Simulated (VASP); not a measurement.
# BiBrO (P4/nmm) in VASP: further runs, part 2 of 2

VASP 6.6.1.

### 4 Relaxation of cell and atoms, PBEsol

Contents of INCAR:

```
SYSTEM = BiBrO
ALGO = Normal
EDIFF = 1E-6
EDIFFG = -0.01
ENCUT = 600
GGA = PS
IBRION = 2
ISIF = 3
ISMEAR = 0
KPAR = 4
LASPH = .TRUE.
LCHARG = .FALSE.
LREAL = .FALSE.
LWAVE = .FALSE.
NELM = 80
NSW = 90
PREC = Accurate
SIGMA = 0.03
```

Contents of KPOINTS:

```
k-points
0
G
  8 8 4
  0 0 0
```

Contents of POSCAR:

```
BiBrO
1.0
    3.9160000000      0.0000000000      0.0000000000
    0.0000000000      3.9160000000      0.0000000000
    0.0000000000      0.0000000000      8.0770000000
Bi Br O
2 2 2
Direct
    0.0000000000      0.5000000000      0.1540000000
    0.5000000000      0.0000000000      0.8460000000
    0.0000000000      0.5000000000      0.6530000000
    0.5000000000      0.0000000000      0.3470000000
    0.0000000000      0.0000000000      0.0000000000
    0.5000000000      0.5000000000      0.0000000000
```

Potentials or basis: VASP PAW PBE potentials, release 64 (Bi_d, Br, O).

On the command line:

```console
> cat potpaw_PBE.64/Bi_d/POTCAR potpaw_PBE.64/Br/POTCAR potpaw_PBE.64/O/POTCAR > POTCAR
> mpirun -np 4 vasp_std > vasp.out
```

OUTCAR:

```text
SYSTEM = BiBrO
   EDIFF = 1E-6
   EDIFFG = -0.01
   ENCUT = 600
   GGA = PS
   IBRION = 2
   ISIF = 3
   ISMEAR = 0
   LASPH = .TRUE.
   LREAL = .FALSE.
   NELM = 80
   NSW = 90
   PREC = Accurate

 ion  position               nearest neighbor table
   1  0.000  0.500  0.154-   5 2.32   6 2.32   5 2.32   6 2.32   4 3.18   4 3.18   4 3.18   4 3.18
                             2 3.72   2 3.72   2 3.72   2 3.72
   2  0.500  0.000  0.846-   5 2.32   6 2.32   6 2.32   5 2.32   3 3.18   3 3.18   3 3.18   3 3.18
                             1 3.72   1 3.72   1 3.72   1 3.72
   3  0.000  0.500  0.653-   2 3.18   2 3.18   2 3.18   2 3.18
   4  0.500  0.000  0.347-   1 3.18   1 3.18   1 3.18   1 3.18
   5  0.000  0.000  0.000-   1 2.32   2 2.32   1 2.32   2 2.32
   6  0.500  0.500  0.000-   1 2.32   2 2.32   2 2.32   1 2.32

  LATTYP: Found a simple tetragonal cell.
 ALAT       =     3.9160000000
 C/A-ratio  =     2.0625638407

  Lattice vectors:

 A1 = (   3.9160000000,   0.0000000000,   0.0000000000)
 A2 = (   0.0000000000,   3.9160000000,   0.0000000000)
 A3 = (   0.0000000000,   0.0000000000,   8.0770000000)

Analysis of symmetry for initial positions (statically):
=====================================================================
 Subroutine PRICEL returns:
 Original cell was already a primitive cell.

 Routine SETGRP: Setting up the symmetry group for a
[... 299 lines left out ...]
[... ionic steps 4 to 14 ...]

--------------------------------------- Ionic step       15  -------------------------------------------

 number of electron      55.9999991 magnetization

------------------------ aborting loop because EDIFF is reached ----------------------------------------
[... 75 lines left out ...]
--------------------------------------- Ionic step       17  -------------------------------------------

 number of electron      55.9999991 magnetization

 Free energy of the ion-electron system (eV)
  ---------------------------------------------------
  ext. energy  EPLUGINS =         0.00000000
  ---------------------------------------------------
  free energy    TOTEN  =       -29.80021041 eV

  energy without entropy =      -29.80021041  energy(sigma->0) =      -29.80021041

 E-fermi :   4.0946     XC(G=0): -10.1494

 val. band max:        3.9601750410   @ k =   0.3750   0.0000   0.5000
 cond. band min:       6.0742285819   @ k =   0.0000   0.0000   0.5000
 fundamental gap:      2.1140535408
 Fermi energy:         4.0946061470

 k-point     1 :       0.0000    0.0000    0.0000
  band No.  band energies     occupation
      1     -18.1566      2.00000
      2     -17.9642      2.00000
      3     -17.9642      2.00000
      4     -17.9567      2.00000
      5     -17.9513      2.00000
      6     -17.9235      2.00000
[... 853 lines left out ...]
     32       8.8429      0.00000
     33       9.7719      0.00000

 [... further k-points ...]

------------------------ aborting loop because EDIFF is reached ----------------------------------------

  FORCE on cell =-STRESS in cart. coord.  units (eV):
  Direction    XX          YY          ZZ          XY          YZ          ZX
  --------------------------------------------------------------------------------------
  -------------------------------------------------------------------------------------
  Total        0.0057587      0.0057587     -0.0122020      0.0000000     -0.0000000      0.0000000
  in kB        0.0733679      0.0733679     -0.1554576      0.0000000     -0.0000000      0.0000000
  external PRESSURE =      -0.0029072 kB  Pullay stress =       0.0000000 kB
[... 21 lines left out ...]
  FREE ENERGIE OF THE ION-ELECTRON SYSTEM (eV)
  ---------------------------------------------------
  free  energy   TOTEN  =       -29.8002104054 eV

  energy  without entropy=      -29.8002104054  energy(sigma->0) =      -29.80021041

 reached required accuracy - stopping structural energy minimisation
```

Run time: 5.7 min. Hardware: 4 MPI ranks of Intel Xeon 6975P-C (Granite Rapids), shared host; peak memory 0.41 GiB.

Results:

```yaml
Free_energy: -29.8002 eV
Relaxed_volume: 20.96 Å³/atom
Relaxed_cell: a = 3.907 Å, b = 3.907 Å, c = 8.238 Å, α = 90.00°, β = 90.00°, γ = 90.00°
Space_group_after_relaxing_to_0.05_Å: P4/nmm (No. 129)
Energy_gained_by_relaxing: 1.3 meV/atom
Ionic_steps: 17
Pressure_after_relaxing: 0.0 GPa
Largest_force_after_relaxing: 0.007 eV/Å
Band_gap_on_the_k_mesh: 2.11 eV, indirect (least direct gap 2.33 eV)
```

Forces on the atoms (eV/Å):
```
Bi   0.000  0.000  0.003
Bi   0.000  0.000 -0.003
Br   0.000  0.000  0.007
Br   0.000  0.000 -0.007
O    0.000  0.000  0.000
O    0.000  0.000  0.000
```

Step by step:
```
step  energy change (eV)  largest force (eV/Å)  pressure (GPa)  volume (Å³)
   1              0.0000                0.2034            0.06       123.86
   2             -0.0034                0.0891           -0.23       123.99
   3             -0.0035                0.0827           -0.28       124.01
   4             -0.0043                0.0365            0.21       123.40
   5             -0.0043                0.0452            0.16       123.51
   6             -0.0043                0.0477            0.11       123.54
   7             -0.0047                0.0388            0.11       123.66
   8             -0.0055                0.0199            0.02       124.01
   9             -0.0056                0.0177            0.03       124.15
  10             -0.0061                0.0185           -0.03       124.43
  11             -0.0072                0.0193           -0.11       125.25
  12             -0.0069                0.0320           -0.24       126.88
  13             -0.0075                0.0180           -0.16       125.85
  14             -0.0073                0.0503            0.24       125.61
  15             -0.0076                0.0126            0.00       125.76
  16             -0.0076                0.0130            0.00       125.76
  17             -0.0076                0.0074            0.00       125.76
```

Final structure:
```
Bi Br O
1.0
     3.90716    0.00000    0.00000
     0.00000    3.90716    0.00000
     0.00000    0.00000    8.23770
Bi Br O
2 2 2
Cartesian
  0.0000 1.9536 1.2558
  1.9536 0.0000 6.9819
  3.9072 1.9536 5.4399
  1.9536 0.0000 2.7978
  0.0000 0.0000 0.0000
  1.9536 1.9536 0.0000
```

Levels at points of the mesh, in eV from the valence-band top:
| k point | band 25 | band 26 | band 27 | band 28 | band 29 | band 30 | band 31 | band 32 |
| --- | --- | --- | --- | --- | --- | --- | --- | --- |
| (0.00, 0.00, 0.00) | -1.01 | -0.87 | -0.87 | -0.72 | 2.30 | 3.15 | 4.93 | 4.93 |
| (0.50, 0.00, 0.00) | -0.57 | -0.57 | -0.14 | -0.14 | 4.27 | 4.27 | 4.84 | 4.84 |
| (0.50, 0.50, 0.00) | -0.94 | -0.94 | -0.82 | -0.82 | 3.35 | 3.35 | 5.03 | 5.03 |
| (0.00, 0.00, 0.50) | -0.96 | -0.57 | -0.57 | -0.22 | 2.11 | 2.49 | 4.77 | 4.77 |
| (0.50, 0.00, 0.50) | -0.58 | -0.58 | -0.12 | -0.12 | 4.11 | 4.11 | 4.88 | 4.88 |
| (0.50, 0.50, 0.50) | -1.11 | -1.11 | -0.94 | -0.94 | 3.97 | 3.97 | 5.25 | 5.25 |

Caveat: the PAW data sets were made with another functional, which shifts forces and pressure a little; spin-orbit coupling is left out, which as a rule narrows the gap of such compounds by several tenths of an eV. A k mesh can miss the band edges.

### 5 Relaxation of cell and atoms, PBEsol

This run uses another cell than the first one, of 20.96 Å³/atom, 1.015 times its volume.

INCAR, as its differences from that of step 4:

```diff
@@ -2,4 +2,4 @@
 ALGO = Normal
-EDIFF = 1E-6
-EDIFFG = -0.01
+EDIFF = 1E-7
+EDIFFG = -0.005
 ENCUT = 600
```

KPOINTS is that of step 4.

Contents of POSCAR:

```
BiBrO                                   
1.0
    3.9071608221      0.0000000000      0.0000000000
    0.0000000000      3.9071608221      0.0000000000
    0.0000000000     -0.0000000000      8.2376997775
  Bi              Br              O             
     2     2     2
Direct
     0.0000000000000000    0.5000000000000000    0.1524438690497097
     0.5000000000000000    0.0000000000000000    0.8475561309502904
     1.0000000000000000    0.5000000000000000    0.6603668114008698
     0.5000000000000000    0.0000000000000000    0.3396331885991301
     0.0000000000000000    0.0000000000000000    0.0000000000000000
     0.5000000000000000    0.5000000000000000    0.0000000000000000
```

Potentials or basis: VASP PAW PBE potentials, release 64 (Bi_d, Br, O).

On the command line:

```console
> cat potpaw_PBE.64/Bi_d/POTCAR potpaw_PBE.64/Br/POTCAR potpaw_PBE.64/O/POTCAR > POTCAR
> mpirun -np 4 vasp_std > vasp.out
```

OUTCAR:

```text
SYSTEM = BiBrO
   EDIFF = 1E-7
   EDIFFG = -0.005
   ENCUT = 600
   GGA = PS
   IBRION = 2
   ISIF = 3
   ISMEAR = 0
   LASPH = .TRUE.
   LREAL = .FALSE.
   NELM = 80
   NSW = 90
   PREC = Accurate

 ion  position               nearest neighbor table
   1  0.000  0.500  0.152-   5 2.32   6 2.32   5 2.32   6 2.32   4 3.16   4 3.16   4 3.16   4 3.16
                             2 3.73   2 3.73   2 3.73   2 3.73
   2  0.500  0.000  0.848-   5 2.32   6 2.32   6 2.32   5 2.32   3 3.16   3 3.16   3 3.16   3 3.16
                             1 3.73   1 3.73   1 3.73   1 3.73
   3  0.000  0.500  0.660-   2 3.16   2 3.16   2 3.16   2 3.16
   4  0.500  0.000  0.340-   1 3.16   1 3.16   1 3.16   1 3.16
   5  0.000  0.000  0.000-   1 2.32   2 2.32   1 2.32   2 2.32
   6  0.500  0.500  0.000-   1 2.32   2 2.32   2 2.32   1 2.32

  LATTYP: Found a simple tetragonal cell.
 ALAT       =     3.9071608221
 C/A-ratio  =     2.1083595359

  Lattice vectors:

 A1 = (   3.9071608221,   0.0000000000,   0.0000000000)
 A2 = (   0.0000000000,   3.9071608221,   0.0000000000)
 A3 = (   0.0000000000,   0.0000000000,   8.2376997775)

Analysis of symmetry for initial positions (statically):
=====================================================================
 Subroutine PRICEL returns:
 Original cell was already a primitive cell.

 Routine SETGRP: Setting up the symmetry group for a
 simple tetragonal supercell.

 Subroutine GETGRP returns: Found 16 space group operations
 (whereof  8 operations were pure point group operations)
 out of a pool of 16 trial point group operations.

The static configuration has the point symmetry D_2d.
 The point group associated with its full space group is D_4h.

Analysis of symmetry for dynamics (positions and initial velocities):
=====================================================================
 Subroutine PRICEL returns:
 Original cell was already a primitive cell.

 Routine SETGRP: Setting up the symmetry group for a
 simple tetragonal supercell.

 Subroutine GETGRP returns: Found 16 space group operations
 (whereof  8 operations were pure point group operations)
 out of a pool of 16 trial point group operations.

The dynamic configuration has the point symmetry D_2d.
 The point group associated with its full space group is D_4h.

 Subroutine INISYM returns: Found 16 space group operations
 (whereof  8 operations are pure point group operations),
 and found     1 'primitive' translations

----------------------------------------------------------------------------------------

                                     Primitive cell

  volume of cell :     125.7559

  direct lattice vectors                    reciprocal lattice vectors
     3.907160822  0.000000000  0.000000000     0.255940322  0.000000000  0.000000000
     0.000000000  3.907160822  0.000000000     0.000000000  0.255940322  0.000000000
     0.000000000  0.000000000  8.237699777     0.000000000  0.000000000  0.121393111

  length of vectors
     3.907160822  3.907160822  8.237699777     0.255940322  0.255940322  0.121393111

  position of ions in fractional coordinates (direct lattice)
     0.000000000  0.500000000  0.152443869
     0.500000000  0.000000000  0.847556131
[... 68 lines left out ...]
   number of dos      NEDOS =    301   number of ions     NIONS =      6
   total plane-waves  NPLWV =  71680
   dimension x,y,z NGX =    32 NGY =   32 NGZ =   70
   dimension x,y,z NGXF=    64 NGYF=   64 NGZF=  140
   ions per type =               2   2   2
   NGX,Y,Z   is equivalent  to a cutoff of  13.62, 13.62, 14.13 a.u.
   NGXF,Y,Z  is equivalent  to a cutoff of  27.23, 27.23, 28.25 a.u.
 SYSTEM =  BiBrO
   PREC   = accura    normal or accurate (medium, high low for compatibility)
   ISTART =      0    job   : 0-new  1-cont  2-samecut
   ICHARG =      2    charge: 1-file 2-atom 10-const
   ISPIN  =      1    spin polarized calculation?
   LNONCOLLINEAR =      F non collinear calculations
   LSORBIT =      F    spin-orbit coupling
   LASPH  =      T    aspherical Exc in radial PAW
   ENCUT  =  600.0 eV  44.10 Ry    6.64 a.u.   7.80  7.80 16.45*2*pi/ulx,y,z
   NELM   =     80;   NELMIN=  2; NELMDL= -5     # of ELM steps
   EDIFF  = 0.1E-06   stopping-criterion for ELM
   LREAL  =      F    real-space projection
   EDIFFG = -.5E-02   stopping-criterion for IOM
   NSW    =     90    number of steps for IOM
   IBRION =      2    ionic relax: 0-MD 1-quasi-New 2-CG
   NFREE  =      1    steps in history (QN), initial steepest desc. (CG)
   ISIF   =      3    stress and relaxation
   ISYM   =      2    0-nonsym 1-usesym 2-fastsym
   POTIM  = 0.5000    time-step for ionic-motion
   TEBEG  =    0.0;   TEEND  =   0.0 temperature during run
   PSTRESS=    0.0 pullay stress
   NELECT =      56.0000    total number of electrons
   NUPDOWN=      -1.0000    fix difference up-down
   EMIN   =  10.00;   EMAX   =-10.00  energy-range for DOS
   EFERMI =   0.00;   METHOD = LEGACY
   ISMEAR =     0;   SIGMA  =   0.03  broadening in eV -4-tet -1-fermi 0-gaus
   EFERMI_NEDOS =   21; number of points for ismear=-14 and -15
   IALGO  =     38    algorithm
   IMIX   =      4    mixing-type and parameters
     AMIX     =   0.40;   BMIX     =  1.00
     AMIX_MAG =   1.60;   BMIX_MAG =  1.00
  volume/ion in A,a.u.               =      20.96       141.44
  Fermi-wavevector in a.u.,A,eV,Ry     =   1.250148  2.362437 21.264128  1.562869
  Thomas-Fermi vector in A             =   2.384155
   LORBIT       =      0    0 simple, 1 ext, 2 COOP (PROOUT), +10 PAW based schemes
   GGA     = PS    functional components
   LHFCALC =     F    Hartree Fock is set to
   AEXX    =    0.0000 exact exchange contribution
   IVDW    =     0    specifies the selected vdW correction
   LEPSILON=     F    determine dielectric tensor
   LRPA    =     F    only Hartree local field effects (RPA)
 conjugate gradient relaxation of ions
 non-spin polarized calculation
 Gauss-broadening in eV      SIGMA  =   0.03
  energy-cutoff  :      600.00
  volume of cell :      125.76
 maximum number of plane-waves:      4248
 NGX is ok and might be reduce to    32
   NGX = 15   NGY = 15   NGZ = 33

--------------------------------------- Ionic step        1  -------------------------------------------

 number of electron      55.9999991 magnetization

 Free energy of the ion-electron system (eV)
  ---------------------------------------------------
  ext. energy  EPLUGINS =         0.00000000
  ---------------------------------------------------
  free energy    TOTEN  =       -29.80156351 eV

  energy without entropy =      -29.80156351  energy(sigma->0) =      -29.80156351

------------------------ aborting loop because EDIFF is reached ----------------------------------------

  FORCE on cell =-STRESS in cart. coord.  units (eV):
  Direction    XX          YY          ZZ          XY          YZ          ZX
  --------------------------------------------------------------------------------------
  -------------------------------------------------------------------------------------
  Total        0.0033653      0.0033653     -0.0101823      0.0000000      0.0000000      0.0000000
  in kB        0.0428747      0.0428747     -0.1297267      0.0000000      0.0000000      0.0000000
  external PRESSURE =      -0.0146591 kB  Pullay stress =       0.0000000 kB
[... 107 lines left out ...]
--------------------------------------- Ionic step        4  -------------------------------------------

 number of electron      55.9999991 magnetization

 Free energy of the ion-electron system (eV)
  ---------------------------------------------------
  ext. energy  EPLUGINS =         0.00000000
  ---------------------------------------------------
  free energy    TOTEN  =       -29.80157563 eV

  energy without entropy =      -29.80157563  energy(sigma->0) =      -29.80157563

 E-fermi :   4.0990     XC(G=0): -10.1501

 val. band max:        3.9616567776   @ k =   0.3750   0.0000   0.5000
 cond. band min:       6.0738295118   @ k =   0.0000   0.0000   0.5000
 fundamental gap:      2.1121727342
 Fermi energy:         4.0990160240

 k-point     1 :       0.0000    0.0000    0.0000
  band No.  band energies     occupation
      1     -18.1533      2.00000
      2     -17.9611      2.00000
      3     -17.9611      2.00000
      4     -17.9537      2.00000
      5     -17.9479      2.00000
      6     -17.9205      2.00000
[... 853 lines left out ...]
     32       8.8445      0.00000
     33       9.7758      0.00000

 [... further k-points ...]

------------------------ aborting loop because EDIFF is reached ----------------------------------------

  FORCE on cell =-STRESS in cart. coord.  units (eV):
  Direction    XX          YY          ZZ          XY          YZ          ZX
  --------------------------------------------------------------------------------------
  -------------------------------------------------------------------------------------
  Total        0.0089844      0.0089844      0.0104312      0.0000000     -0.0000000      0.0000000
  in kB        0.1144857      0.1144857      0.1329230      0.0000000     -0.0000000      0.0000000
  external PRESSURE =       0.1206315 kB  Pullay stress =       0.0000000 kB
[... 21 lines left out ...]
  FREE ENERGIE OF THE ION-ELECTRON SYSTEM (eV)
  ---------------------------------------------------
  free  energy   TOTEN  =       -29.8015756325 eV

  energy  without entropy=      -29.8015756325  energy(sigma->0) =      -29.80157563

 reached required accuracy - stopping structural energy minimisation
```

It took 78 s on 4 MPI ranks of Intel Xeon 6975P-C (Granite Rapids), shared host; peak memory 0.41 GiB.

What came out:

```
Free energy                            : -29.8016 eV
Relaxed volume                         : 20.96 Å³/atom
Relaxed cell                           : a = 3.908 Å, b = 3.908 Å, c = 8.235 Å, α = 90.00°, β = 90.00°, γ = 90.00°
Space group after relaxing (to 0.05 Å) : P4/nmm (No. 129)
Energy gained by relaxing              : 0.0 meV/atom
Ionic steps                            : 4
Pressure after relaxing                : 0.0 GPa
Band gap on the k mesh                 : 2.11 eV, indirect (least direct gap 2.33 eV)
```

Final structure:
```
Bi Br O
1.0
     3.90751    0.00000    0.00000
     0.00000    3.90751    0.00000
     0.00000    0.00000    8.23468
Bi Br O
2 2 2
Cartesian
  3.9075 1.9538 1.2556
  1.9538 0.0000 6.9791
  0.0000 1.9538 5.4393
  1.9538 0.0000 2.7954
  3.9075 0.0000 0.0000
  1.9538 1.9538 8.2347
```

Caveat: the PAW data sets were made with another functional, which shifts forces and pressure a little; spin-orbit coupling is left out, which as a rule narrows the gap of such compounds by several tenths of an eV. PBEsol gaps usually lie below the measured ones, often by a third to a half.
